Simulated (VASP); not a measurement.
# Li3Ca (I4/mmm) in VASP: single point with PBEsol

Aim: the single point of Li3Ca with PBEsol.

All numbers are computed with VASP 6.6.1; they aren't measurements. Logs are shortened: lines on timing, memory, paths and dates and some standing lists are left out, and cuts for length are marked.

## 1. The cell of the first run

The structure is tetragonal, space group I4/mmm (No. 139). Conventional cell: a = 4.665 Å, b = 4.665 Å, c = 9.781 Å, α = 90.00°, β = 90.00°, γ = 90.00°. Li (site symmetry -4m2) has 8 Li at 3.30 to 3.38 Å and 4 Ca at 3.38 Å within 4.3 Å. Li (site symmetry 4/mmm) has 4 Ca at 3.30 Å and 8 Li at 3.38 Å within 4.3 Å. Ca (site symmetry 4/mmm) has 12 Li at 3.30 to 3.38 Å within 4.3 Å.

## 2. Single point, PBEsol

INCAR

```
SYSTEM = Li3Ca
ALGO     = Normal         ! electronic algorithm
EDIFF    = 1E-7           ! SCF threshold, eV
ENCUT    = 520            ! plane-wave cutoff, eV
GGA      = PS             ! functional
ISIF     = 2              ! what is computed and relaxed
ISMEAR   = -1             ! smearing method
LASPH    = .TRUE.         ! aspherical terms in the spheres
LCHARG   = .FALSE.        ! write CHGCAR
LREAL    = .FALSE.        ! projectors in reciprocal space
LWAVE    = .FALSE.        ! write WAVECAR
NBANDS   = 18             ! bands
NELM     = 80             ! most SCF steps
PREC     = Accurate       ! precision mode
SIGMA    = 0.1            ! smearing width, eV
```

KPOINTS

```
k-points
0
G
  7 7 7
  0 0 0
```

POSCAR

```
Li3Ca
1.0
   -2.3324430000      2.3324430000      4.8904960000
    2.3324430000     -2.3324430000      4.8904960000
    2.3324430000      2.3324430000     -4.8904960000
Li Ca
3 1
Direct
    0.7500000000      0.2500000000      0.5000000000
    0.2500000000      0.7500000000      0.5000000000
    0.5000000000      0.5000000000      0.0000000000
    0.0000000000      0.0000000000      0.0000000000
```

Potentials or basis: VASP PAW PBE potentials, release 64 (Li_sv, Ca_sv).

Launch:

```
$ cat potpaw_PBE.64/Li_sv/POTCAR potpaw_PBE.64/Ca_sv/POTCAR > POTCAR
$ mpirun -np 1 vasp_std > vasp.out
```

OUTCAR:

```text
SYSTEM = Li3Ca
   EDIFF = 1E-7
   ENCUT = 520
   GGA = PS
   ISIF = 2
   ISMEAR = -1
   LASPH = .TRUE.
   LREAL = .FALSE.
   NELM = 80
   PREC = Accurate

 ion  position               nearest neighbor table
   1  0.750  0.250  0.500-
   2  0.250  0.750  0.500-
   3  0.500  0.500  0.000-
   4  0.000  0.000  0.000-

  LATTYP: Found a body centered tetragonal cell.
 ALAT       =     4.6648860000
 C/A-ratio  =     2.0967269082

  Lattice vectors:

 A1 = (  -2.3324430000,   2.3324430000,   4.8904960000)
 A2 = (   2.3324430000,  -2.3324430000,   4.8904960000)
 A3 = (   2.3324430000,   2.3324430000,  -4.8904960000)

Analysis of symmetry for initial positions (statically):
=====================================================================
 Subroutine PRICEL returns:
 Original cell was already a primitive cell.

 Routine SETGRP: Setting up the symmetry group for a
 body centered tetragonal supercell.

 Subroutine GETGRP returns: Found 16 space group operations
 (whereof 16 operations were pure point group operations)
 out of a pool of 16 trial point group operations.

The static configuration has the point symmetry D_4h.

Analysis of symmetry for dynamics (positions and initial velocities):
=====================================================================
 Subroutine PRICEL returns:
 Original cell was already a primitive cell.

 Routine SETGRP: Setting up the symmetry group for a
 body centered tetragonal supercell.

 Subroutine GETGRP returns: Found 16 space group operations
 (whereof 16 operations were pure point group operations)
 out of a pool of 16 trial point group operations.

The dynamic configuration has the point symmetry D_4h.

 Subroutine INISYM returns: Found 16 space group operations
 (whereof 16 operations are pure point group operations),
 and found     1 'primitive' translations

----------------------------------------------------------------------------------------

                                     Primitive cell

  volume of cell :     106.4229

  direct lattice vectors                    reciprocal lattice vectors
    -2.332443000  2.332443000  4.890496000     0.000000000  0.214367511  0.102239118
     2.332443000 -2.332443000  4.890496000     0.214367511  0.000000000  0.102239118
     2.332443000  2.332443000 -4.890496000     0.214367511  0.214367511  0.000000000

  length of vectors
     5.898943280  5.898943280  5.898943280     0.237500036  0.237500036  0.303161441

  position of ions in fractional coordinates (direct lattice)
     0.750000000  0.250000000  0.500000000
     0.250000000  0.750000000  0.500000000
     0.500000000  0.500000000  0.000000000
     0.000000000  0.000000000  0.000000000

  ion indices of the primitive-cell ions
   primitive index   ion index
                 1           1
                 2           2
                 3           3
                 4           4

----------------------------------------------------------------------------------------

 KPOINTS: k-points

Automatic generation of k-mesh.
 Grid dimensions read from file:
 generate k-points for:    7    7    7

 Generating k-lattice:

  Cartesian coordinates                     Fractional coordinates (reciprocal lattice)
     0.000000000  0.030623930  0.014605588     0.142857143  0.000000000  0.000000000
     0.030623930  0.000000000  0.014605588     0.000000000  0.142857143  0.000000000
     0.030623930  0.030623930  0.000000000     0.000000000  0.000000000  0.142857143

  Length of vectors
     0.033928577  0.033928577  0.043308777

  Shift w.r.t. Gamma in fractional coordinates (k-lattice)
     0.000000000  0.000000000  0.000000000

 Subroutine IBZKPT returns following result:
 ===========================================

 Found     40 irreducible k-points:

 Following reciprocal coordinates:
            Coordinates               Weight
  0.000000  0.000000  0.000000      1.000000
  0.142857  0.000000  0.000000      8.000000
  0.285714  0.000000 -0.000000      8.000000
  0.428571  0.000000 -0.000000      8.000000
  0.142857  0.142857  0.000000      8.000000
  0.285714  0.142857 -0.000000     16.000000
[... 16 lines left out ...]
 -0.142857  0.285714  0.142857      8.000000
 -0.428571  0.428571  0.142857      8.000000
 [... further k-points ...]
   k-points           NKPTS =     40   k-points in BZ     NKDIM =     40   number of bands    NBANDS=     18
   number of dos      NEDOS =    301   number of ions     NIONS =      4
   total plane-waves  NPLWV = 110592
   dimension x,y,z NGX =    48 NGY =   48 NGZ =   48
   dimension x,y,z NGXF=    96 NGYF=   96 NGZF=   96
   ions per type =               3   1
   NGX,Y,Z   is equivalent  to a cutoff of  13.53, 13.53, 13.53 a.u.
   NGXF,Y,Z  is equivalent  to a cutoff of  27.06, 27.06, 27.06 a.u.
 SYSTEM =  Li3Ca
   PREC   = accura    normal or accurate (medium, high low for compatibility)
   ISTART =      0    job   : 0-new  1-cont  2-samecut
   ICHARG =      2    charge: 1-file 2-atom 10-const
   ISPIN  =      1    spin polarized calculation?
   LNONCOLLINEAR =      F non collinear calculations
   LSORBIT =      F    spin-orbit coupling
   LASPH  =      T    aspherical Exc in radial PAW
   ENCUT  =  520.0 eV  38.22 Ry    6.18 a.u.  10.97 10.97 10.97*2*pi/ulx,y,z
   NELM   =     80;   NELMIN=  2; NELMDL= -5     # of ELM steps
   EDIFF  = 0.1E-06   stopping-criterion for ELM
   LREAL  =      F    real-space projection
   EDIFFG = 0.1E-05   stopping-criterion for IOM
   NSW    =      0    number of steps for IOM
   IBRION =     -1    ionic relax: 0-MD 1-quasi-New 2-CG
   NFREE  =      0    steps in history (QN), initial steepest desc. (CG)
   ISIF   =      2    stress and relaxation
   ISYM   =      2    0-nonsym 1-usesym 2-fastsym
   POTIM  = 0.5000    time-step for ionic-motion
   TEBEG  =    0.0;   TEEND  =   0.0 temperature during run
   PSTRESS=    0.0 pullay stress
   NELECT =      19.0000    total number of electrons
   NUPDOWN=      -1.0000    fix difference up-down
   EMIN   =  10.00;   EMAX   =-10.00  energy-range for DOS
   EFERMI =   0.00;   METHOD = LEGACY
   ISMEAR =    -1;   SIGMA  =   0.10  broadening in eV -4-tet -1-fermi 0-gaus
   EFERMI_NEDOS =   21; number of points for ismear=-14 and -15
   IALGO  =     38    algorithm
   IMIX   =      4    mixing-type and parameters
     AMIX     =   0.40;   BMIX     =  1.00
     AMIX_MAG =   1.60;   BMIX_MAG =  1.00
  volume/ion in A,a.u.               =      26.61       179.54
  Fermi-wavevector in a.u.,A,eV,Ry     =   0.921823  1.741994 11.561663  0.849758
  Thomas-Fermi vector in A             =   2.047282
   LORBIT       =      0    0 simple, 1 ext, 2 COOP (PROOUT), +10 PAW based schemes
   GGA     = PS    functional components
   LHFCALC =     F    Hartree Fock is set to
   AEXX    =    0.0000 exact exchange contribution
   IVDW    =     0    specifies the selected vdW correction
   LEPSILON=     F    determine dielectric tensor
   LRPA    =     F    only Hartree local field effects (RPA)
 non-spin polarized calculation
  energy-cutoff  :      520.00
  volume of cell :      106.42
 maximum number of plane-waves:      2890
 NGX is ok and might be reduce to    48
   NGX = 21   NGY = 21   NGZ = 21

 number of electron      19.0000003 magnetization

 Free energy of the ion-electron system (eV)
  ---------------------------------------------------
  ext. energy  EPLUGINS =         0.00000000
  ---------------------------------------------------
  free energy    TOTEN  =        -7.90264493 eV

  energy without entropy =       -7.80786450  energy(sigma->0) =       -7.85525471

 E-fermi :   0.9987     XC(G=0):  -7.2498

 val. band max:        0.9829640466   @ k =  -0.4286   0.1429   0.0000
 cond. band min:       1.0368378624   @ k =   0.4286   0.2857   0.1429
 fundamental gap:      0.0538738159
 Fermi energy:         0.9986644711

 k-point     1 :       0.0000    0.0000    0.0000
  band No.  band energies     occupation
      1     -45.0176      2.00000
      2     -45.0123      2.00000
      3     -44.8860      2.00000
      4     -40.8874      2.00000
      5     -21.9676      2.00000
      6     -21.9455      2.00000
[... 10 lines left out ...]
     17       5.3013      0.00000
     18       6.3380      0.00000

 k-point     2 :       0.1429    0.0000    0.0000
  band No.  band energies     occupation
      1     -45.0173      2.00000
      2     -45.0126      2.00000
      3     -44.8860      2.00000
      4     -40.8873      2.00000
      5     -21.9675      2.00000
      6     -21.9475      2.00000
[... 10 lines left out ...]
     17       5.0268      0.00000
     18       6.4082      0.00000

 k-point     3 :       0.2857    0.0000   -0.0000
  band No.  band energies     occupation
      1     -45.0165      2.00000
      2     -45.0133      2.00000
      3     -44.8860      2.00000
      4     -40.8872      2.00000
      5     -21.9674      2.00000
      6     -21.9522      2.00000
[... 10 lines left out ...]
     17       5.2452      0.00000
     18       6.6236      0.00000

 k-point     4 :       0.4286    0.0000   -0.0000
  band No.  band energies     occupation
      1     -45.0155      2.00000
      2     -45.0143      2.00000
      3     -44.8860      2.00000
      4     -40.8871      2.00000
      5     -21.9672      2.00000
      6     -21.9559      2.00000
[... 375 lines left out ...]
      4     -40.8870      2.00000
      5     -21.9670      2.00000
      6     -21.9557      2.00000
[... 10 lines left out ...]
     17       5.2058      0.00000
     18       6.1973      0.00000

 k-point    23 :      -0.1429    0.2857    0.1429
  band No.  band energies     occupation
      1     -45.0155      2.00000
      2     -45.0143      2.00000
      3     -44.8860      2.00000
      4     -40.8871      2.00000
      5     -21.9671      2.00000
      6     -21.9559      2.00000
[... 10 lines left out ...]
     17       5.5370      0.00000
     18       6.4165      0.00000

 k-point    24 :      -0.4286    0.4286    0.1429
  band No.  band energies     occupation
      1     -45.0152      2.00000
      2     -45.0146      2.00000
      3     -44.8860      2.00000
      4     -40.8869      2.00000
      5     -21.9668      2.00000
      6     -21.9555      2.00000
[... 10 lines left out ...]
     17       5.6491      0.00000
     18       6.2339      0.00000

 [... further k-points ...]

------------------------ aborting loop because EDIFF is reached ----------------------------------------

  FORCE on cell =-STRESS in cart. coord.  units (eV):
  Direction    XX          YY          ZZ          XY          YZ          ZX
  --------------------------------------------------------------------------------------
  -------------------------------------------------------------------------------------
  Total       -0.3202730     -0.3202730     -0.3007023      0.0000000     -0.0000000      0.0000000
  in kB       -4.8216535     -4.8216535     -4.5270190      0.0000000     -0.0000000      0.0000000
  external PRESSURE =      -4.7234420 kB  Pullay stress =       0.0000000 kB

 VOLUME and BASIS-vectors are now :
 -----------------------------------------------------------------------------
  energy-cutoff  :      520.00
  volume of cell :      106.42
      direct lattice vectors                 reciprocal lattice vectors
    -2.332443000  2.332443000  4.890496000     0.000000000  0.214367511  0.102239118
     2.332443000 -2.332443000  4.890496000     0.214367511  0.000000000  0.102239118
     2.332443000  2.332443000 -4.890496000     0.214367511  0.214367511  0.000000000

 POSITION                                       TOTAL-FORCE (eV/Angst)
 -----------------------------------------------------------------------------------
     -0.00000      2.33244      2.44525         0.000000      0.000000      0.000000
      2.33244     -0.00000      2.44525        -0.000000      0.000000     -0.000000
      0.00000      0.00000      4.89050         0.000000     -0.000000     -0.000000
      0.00000      0.00000      0.00000         0.000000     -0.000000     -0.000000
 -----------------------------------------------------------------------------------
    total drift:                                0.000000     -0.000000      0.000000

  FREE ENERGIE OF THE ION-ELECTRON SYSTEM (eV)
  ---------------------------------------------------
  free  energy   TOTEN  =        -7.9026449257 eV

  energy  without entropy=       -7.8078645032  energy(sigma->0) =       -7.85525471
```

It took 97 s on 1 thread of Intel Xeon Platinum 8375C at 2.90GHz (Ice Lake), shared host; peak memory 0.33 GiB.

Results:

- Free energy: -7.9026 eV
- Band gap on the k mesh: zero (an odd number of electrons rules out a gap without spin polarisation)

Levels at points of the mesh, in eV from the Fermi level:
| k point | band 6 | band 7 | band 8 | band 9 | band 10 | band 11 | band 12 | band 13 |
| --- | --- | --- | --- | --- | --- | --- | --- | --- |
| (0.00, 0.00, 0.00) | -22.94 | -22.94 | -3.66 | 0.91 | 1.05 | 1.20 | 1.36 | 1.36 |

Caveat: the cutoff is under 1.25 times the usual one of these potentials, so pressure, stress and relaxed cells hold a basis-set (Pulay) error; the PAW data sets were made with another functional, which shifts forces and pressure a little.
